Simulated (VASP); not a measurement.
# TiRh3 (P1) in VASP: notebook

Runs on TiRh3. Level: PBEsol. Tasks: single point.

Program: VASP 6.6.1. These are calculated values, not measurements. Logs are shortened: lines on timing, memory, paths and dates and some standing lists are left out, and cuts for length are marked.

### Step 1. The cell of the first run

The typed cell holds 4 atoms: a = 3.822 Å, b = 3.822 Å, c = 3.822 Å, α = 90.00°, β = 90.00°, γ = 90.00°.

### Step 2. Single point, PBEsol

INCAR

```
PREC = Accurate ; ENCUT = 500
EDIFF = 1E-6 ; ISMEAR = -1
SIGMA = 0.1 ; LREAL = False
LASPH = True ; NELM = 120
ALGO = Normal ; ISIF = 2
LWAVE = False ; LCHARG = False
GGA = PS ; NBANDS = 36
GGA_COMPAT = False
```

KPOINTS

```
Automatic mesh
0
Gamma
  3 3 3
```

POSCAR

```
TiRh3
1.0
    3.8220000000      0.0000000000      0.0000000000
    0.0000000000      3.8220000000      0.0000000000
    0.0000000000      0.0000000000      3.8220000000
Ti Rh
1 3
Direct
    0.0251192982      0.0084647253     -0.0024806207
    0.0005893522      0.4983671917      0.5053496675
    0.4928116860      0.0012987359      0.4948433691
    0.4949145859      0.4963966590      0.0009608370
```

Potentials or basis: VASP PAW PBE potentials, release 64 (Ti_sv, Rh_pv).

Run with:

```bash
$ cat potpaw_PBE.64/Ti_sv/POTCAR potpaw_PBE.64/Rh_pv/POTCAR > POTCAR
$ mpirun -np 1 vasp_std > vasp.out
```

OUTCAR:

```text
PREC = Accurate
   ENCUT = 500
   EDIFF = 1E-6
   ISMEAR = -1
   LREAL = False
   LASPH = True
   NELM = 120
   ISIF = 2
   GGA = PS

 ion  position               nearest neighbor table
   1  0.025  0.008  0.998-   4 2.59   3 2.61   3 2.62   2 2.66   4 2.66   2 2.70   2 2.71   2 2.75
                             4 2.75   3 2.78   3 2.80   4 2.82
   2  0.001  0.498  0.505-   1 2.66   3 2.67   4 2.68   3 2.69   1 2.70   4 2.70   4 2.71   1 2.71
                             3 2.72   4 2.73   3 2.73   1 2.75
   3  0.493  0.001  0.495-   1 2.61   1 2.62   4 2.67   2 2.67   2 2.69   4 2.70   4 2.71   2 2.72
                             2 2.73   4 2.73   1 2.78   1 2.80
   4  0.495  0.496  0.001-   1 2.59   1 2.66   3 2.67   2 2.68   2 2.70   3 2.70   3 2.71   2 2.71
                             2 2.73   3 2.73   1 2.75   1 2.82

  LATTYP: Found a simple cubic cell.
 ALAT       =     3.8220000000

  Lattice vectors:

 A1 = (   3.8220000000,   0.0000000000,   0.0000000000)
 A2 = (   0.0000000000,   3.8220000000,   0.0000000000)
 A3 = (   0.0000000000,   0.0000000000,   3.8220000000)

Analysis of symmetry for initial positions (statically):
=====================================================================
 Subroutine PRICEL returns:
 Original cell was already a primitive cell.

 Routine SETGRP: Setting up the symmetry group for a
 simple cubic supercell.

 Subroutine GETGRP returns: Found  1 space group operations
 (whereof  1 operations were pure point group operations)
 out of a pool of 48 trial point group operations.

The static configuration has the point symmetry C_1 .

Analysis of symmetry for dynamics (positions and initial velocities):
=====================================================================
 Subroutine PRICEL returns:
 Original cell was already a primitive cell.

 Routine SETGRP: Setting up the symmetry group for a
 simple cubic supercell.

 Subroutine GETGRP returns: Found  1 space group operations
 (whereof  1 operations were pure point group operations)
 out of a pool of 48 trial point group operations.

The dynamic configuration has the point symmetry C_1 .

 Subroutine INISYM returns: Found  1 space group operations
 (whereof  1 operations are pure point group operations),
 and found     1 'primitive' translations

----------------------------------------------------------------------------------------

                                     Primitive cell

  volume of cell :      55.8306

  direct lattice vectors                    reciprocal lattice vectors
     3.822000000  0.000000000  0.000000000     0.261643119  0.000000000  0.000000000
     0.000000000  3.822000000  0.000000000     0.000000000  0.261643119  0.000000000
     0.000000000  0.000000000  3.822000000     0.000000000  0.000000000  0.261643119

  length of vectors
     3.822000000  3.822000000  3.822000000     0.261643119  0.261643119  0.261643119

  position of ions in fractional coordinates (direct lattice)
     0.025119298  0.008464725  0.997519379
     0.000589352  0.498367192  0.505349667
     0.492811686  0.001298736  0.494843369
     0.494914586  0.496396659  0.000960837

  ion indices of the primitive-cell ions
   primitive index   ion index
                 1           1
                 2           2
                 3           3
                 4           4

----------------------------------------------------------------------------------------

 KPOINTS: Automatic mesh

Automatic generation of k-mesh.
 Grid dimensions read from file:
 generate k-points for:    3    3    3

 Generating k-lattice:

  Cartesian coordinates                     Fractional coordinates (reciprocal lattice)
     0.087214373  0.000000000  0.000000000     0.333333333  0.000000000  0.000000000
     0.000000000  0.087214373  0.000000000     0.000000000  0.333333333  0.000000000
     0.000000000  0.000000000  0.087214373     0.000000000  0.000000000  0.333333333

  Length of vectors
     0.087214373  0.087214373  0.087214373

  Shift w.r.t. Gamma in fractional coordinates (k-lattice)
     0.000000000  0.000000000  0.000000000

 Subroutine IBZKPT returns following result:
 ===========================================

 Found     14 irreducible k-points:

 Following reciprocal coordinates:
            Coordinates               Weight
  0.000000  0.000000  0.000000      1.000000
  0.333333  0.000000  0.000000      2.000000
  0.000000  0.333333  0.000000      2.000000
  0.000000  0.000000  0.333333      2.000000
  0.333333  0.333333  0.000000      2.000000
  0.000000  0.333333  0.333333      2.000000
  0.333333  0.000000  0.333333      2.000000
 -0.333333  0.333333  0.000000      2.000000
 -0.333333  0.000000  0.333333      2.000000
  0.000000 -0.333333  0.333333      2.000000
  0.333333  0.333333  0.333333      2.000000
 -0.333333  0.333333  0.333333      2.000000
 -0.333333 -0.333333  0.333333      2.000000
  0.333333 -0.333333  0.333333      2.000000
   k-points           NKPTS =     14   k-points in BZ     NKDIM =     14   number of bands    NBANDS=     36
   number of dos      NEDOS =    301   number of ions     NIONS =      4
   total plane-waves  NPLWV =  21952
   dimension x,y,z NGX =    28 NGY =   28 NGZ =   28
   dimension x,y,z NGXF=    56 NGYF=   56 NGZF=   56
   ions per type =               1   3
   NGX,Y,Z   is equivalent  to a cutoff of  12.18, 12.18, 12.18 a.u.
   NGXF,Y,Z  is equivalent  to a cutoff of  24.36, 24.36, 24.36 a.u.
 SYSTEM =  unknown system
   PREC   = accura    normal or accurate (medium, high low for compatibility)
   ISTART =      0    job   : 0-new  1-cont  2-samecut
   ICHARG =      2    charge: 1-file 2-atom 10-const
   ISPIN  =      1    spin polarized calculation?
   LNONCOLLINEAR =      F non collinear calculations
   LSORBIT =      F    spin-orbit coupling
   LASPH  =      T    aspherical Exc in radial PAW
   ENCUT  =  500.0 eV  36.75 Ry    6.06 a.u.   6.97  6.97  6.97*2*pi/ulx,y,z
   NELM   =    120;   NELMIN=  2; NELMDL= -5     # of ELM steps
   EDIFF  = 0.1E-05   stopping-criterion for ELM
   LREAL  =      F    real-space projection
   EDIFFG = 0.1E-04   stopping-criterion for IOM
   NSW    =      0    number of steps for IOM
   IBRION =     -1    ionic relax: 0-MD 1-quasi-New 2-CG
   NFREE  =      0    steps in history (QN), initial steepest desc. (CG)
   ISIF   =      2    stress and relaxation
   ISYM   =      2    0-nonsym 1-usesym 2-fastsym
   POTIM  = 0.5000    time-step for ionic-motion
   TEBEG  =    0.0;   TEEND  =   0.0 temperature during run
   PSTRESS=    0.0 pullay stress
   NELECT =      57.0000    total number of electrons
   NUPDOWN=      -1.0000    fix difference up-down
   EMIN   =  10.00;   EMAX   =-10.00  energy-range for DOS
   EFERMI =   0.00;   METHOD = LEGACY
   ISMEAR =    -1;   SIGMA  =   0.10  broadening in eV -4-tet -1-fermi 0-gaus
   EFERMI_NEDOS =   21; number of points for ismear=-14 and -15
   IALGO  =     38    algorithm
   IMIX   =      4    mixing-type and parameters
     AMIX     =   0.40;   BMIX     =  1.00
     AMIX_MAG =   1.60;   BMIX_MAG =  1.00
  volume/ion in A,a.u.               =      13.96        94.19
  Fermi-wavevector in a.u.,A,eV,Ry     =   1.648450  3.115119 36.972298  2.717387
  Thomas-Fermi vector in A             =   2.737737
   LORBIT       =      0    0 simple, 1 ext, 2 COOP (PROOUT), +10 PAW based schemes
   GGA     = PS    functional components
   LHFCALC =     F    Hartree Fock is set to
   AEXX    =    0.0000 exact exchange contribution
   IVDW    =     0    specifies the selected vdW correction
   LEPSILON=     F    determine dielectric tensor
   LRPA    =     F    only Hartree local field effects (RPA)
 non-spin polarized calculation
  energy-cutoff  :      500.00
  volume of cell :       55.83
 maximum number of plane-waves:      1426
   NGX = 13   NGY = 13   NGZ = 13

 number of electron      57.0000010 magnetization

 Free energy of the ion-electron system (eV)
  ---------------------------------------------------
  ext. energy  EPLUGINS =         0.00000000
  ---------------------------------------------------
  free energy    TOTEN  =       -35.26201964 eV

  energy without entropy =      -35.04335831  energy(sigma->0) =      -35.15268898

 E-fermi :  11.1097     XC(G=0): -13.7677

 val. band max:       11.1003903486   @ k =   0.0000  -0.3333   0.3333
 cond. band min:      11.1117802066   @ k =   0.3333   0.0000   0.0000
 fundamental gap:      0.0113898581
 Fermi energy:        11.1097171059

 k-point     1 :       0.0000    0.0000    0.0000
  band No.  band energies     occupation
      1     -45.6680      2.00000
      2     -35.4122      2.00000
      3     -35.4104      2.00000
      4     -35.4051      2.00000
      5     -35.1026      2.00000
      6     -35.0959      2.00000
[... 28 lines left out ...]
     35      14.6751      0.00000
     36      14.6920      0.00000

 k-point     2 :       0.3333    0.0000    0.0000
  band No.  band energies     occupation
      1     -45.6688      2.00000
      2     -35.3527      2.00000
      3     -35.3522      2.00000
      4     -35.2930      2.00000
      5     -35.1203      2.00000
      6     -35.1158      2.00000
[... 28 lines left out ...]
     35      14.3511      0.00000
     36      18.7211      0.00000

 k-point     3 :       0.0000    0.3333    0.0000
  band No.  band energies     occupation
      1     -45.6688      2.00000
      2     -35.3496      2.00000
      3     -35.3472      2.00000
      4     -35.2949      2.00000
      5     -35.1313      2.00000
      6     -35.1253      2.00000
[... 28 lines left out ...]
     35      14.3666      0.00000
     36      18.7315      0.00000
[... 352 lines left out ...]
 k-point    13 :      -0.3333   -0.3333    0.3333
  band No.  band energies     occupation
      1     -45.6671      2.00000
      2     -35.4948      2.00000
      3     -35.3027      2.00000
      4     -35.2953      2.00000
      5     -35.2864      2.00000
      6     -35.0666      2.00000
[... 28 lines left out ...]
     35      15.3309      0.00000
     36      15.3762      0.00000

 k-point    14 :       0.3333   -0.3333    0.3333
  band No.  band energies     occupation
      1     -45.6671      2.00000
      2     -35.4937      2.00000
      3     -35.3063      2.00000
      4     -35.2951      2.00000
      5     -35.2849      2.00000
      6     -35.0627      2.00000
[... 28 lines left out ...]
     35      15.3214      0.00000
     36      15.3713      0.00000

------------------------ aborting loop because EDIFF is reached ----------------------------------------

  FORCE on cell =-STRESS in cart. coord.  units (eV):
  Direction    XX          YY          ZZ          XY          YZ          ZX
  --------------------------------------------------------------------------------------
  -------------------------------------------------------------------------------------
  Total       -0.7778012     -0.8345548     -0.8736581      0.0898326     -0.0500279      0.0623285
  in kB      -22.3206648    -23.9493307    -25.0714841      2.5779393     -1.4356570      1.7886502
  external PRESSURE =     -23.7804932 kB  Pullay stress =       0.0000000 kB

 VOLUME and BASIS-vectors are now :
 -----------------------------------------------------------------------------
  energy-cutoff  :      500.00
  volume of cell :       55.83
      direct lattice vectors                 reciprocal lattice vectors
     3.822000000  0.000000000  0.000000000     0.261643119  0.000000000  0.000000000
     0.000000000  3.822000000  0.000000000     0.000000000  0.261643119  0.000000000
     0.000000000  0.000000000  3.822000000     0.000000000  0.000000000  0.261643119

 POSITION                                       TOTAL-FORCE (eV/Angst)
 -----------------------------------------------------------------------------------
      0.09601      0.03235      3.81252        -0.571630     -0.203909      0.042759
      0.00225      1.90476      1.93145        -0.328778      0.150874     -0.223308
      1.88353      0.00496      1.89129         0.493270     -0.195736      0.226415
      1.89156      1.89723      0.00367         0.407138      0.248770     -0.045865
 -----------------------------------------------------------------------------------
    total drift:                                0.000093      0.000194      0.000183

  FREE ENERGIE OF THE ION-ELECTRON SYSTEM (eV)
  ---------------------------------------------------
  free  energy   TOTEN  =       -35.2620196381 eV

  energy  without entropy=      -35.0433583123  energy(sigma->0) =      -35.15268898
```

Wall time 62 s (1 thread of Intel Xeon 8259CL, shared host); peak memory 0.13 GiB.

Results:

```yaml
Free_energy: -35.2620 eV
Pressure: -2.4 GPa
Largest_force: 0.608 eV/Å
Band_gap_on_the_k_mesh: zero (an odd number of electrons rules out a gap without spin polarisation)
```

Forces in eV/Å, atoms in the order of the input:
```
Ti  -0.572 -0.204  0.043
Rh  -0.329  0.151 -0.223
Rh   0.493 -0.196  0.226
Rh   0.407  0.249 -0.046
```

Caveat: the k points lie up to 0.55 Å⁻¹ apart, too coarse for converged energies and pressures of a metal; the PAW data sets were made with another functional, which shifts forces and pressure a little.

### Step 3. Single point, PBEsol

INCAR

```
SYSTEM = TiRh3
PREC = Accurate
ENCUT = 500
EDIFF = 1E-6
ISMEAR = -1
SIGMA = 0.1
LREAL = .False.
LASPH = .True.
NELM = 120
ALGO = Normal
ISIF = 2
LWAVE = .False.
LCHARG = .True.
GGA = PS
LELF = .True.
LVHAR = .True.
NBANDS = 36
GGA_COMPAT = .False.
```

KPOINTS

```
Automatic mesh
0
Gamma
  3 3 3
  0 0 0
```

POSCAR

```
TiRh3
1.0
    3.8220000000      0.0000000000      0.0000000000
    0.0000000000      3.8220000000      0.0000000000
    0.0000000000      0.0000000000      3.8220000000
Ti Rh
1 3
Direct
    0.0290037111      0.0097681113     -0.0028707308
    0.0006048205      0.4981329371      0.5061857635
    0.4917361264      0.0014661651      0.4940399570
    0.4941678162      0.4958572050      0.0011096150
```

Potentials or basis: VASP PAW PBE potentials, release 64 (Ti_sv, Rh_pv).

Run with:

```bash
$ cat potpaw_PBE.64/Ti_sv/POTCAR potpaw_PBE.64/Rh_pv/POTCAR > POTCAR
$ mpirun -np 1 vasp_std > vasp.out
```

It took 61 s on 1 thread of Intel Xeon 8259CL, shared host; peak memory 0.13 GiB.

The run converged. Its results:

```
Free energy            : -35.2459 eV
Pressure               : -2.1 GPa
Largest force          : 0.704 eV/Å
Band gap on the k mesh : zero (an odd number of electrons rules out a gap without spin polarisation)
```

Forces on the atoms (eV/Å):
```
Ti  -0.662 -0.236  0.048
Rh  -0.374  0.171 -0.259
Rh   0.567 -0.225  0.264
Rh   0.469  0.290 -0.054
```

Stress tensor (GPa, compression positive):
```
-1.92  0.34  0.24
 0.34 -2.12 -0.19
 0.24 -0.19 -2.26
```

Levels at points of the mesh, in eV from the Fermi level:
```tsv
k point	band 25	band 26	band 27	band 28	band 29	band 30	band 31	band 32	band 33	band 34
(0.00, 0.00, 0.00)	-0.25	0.81	1.26	1.27	1.28	2.41	2.59	3.23	3.24	3.27
```

Caveat: the k points lie up to 0.55 Å⁻¹ apart, too coarse for converged energies and pressures of a metal; the PAW data sets were made with another functional, which shifts forces and pressure a little.
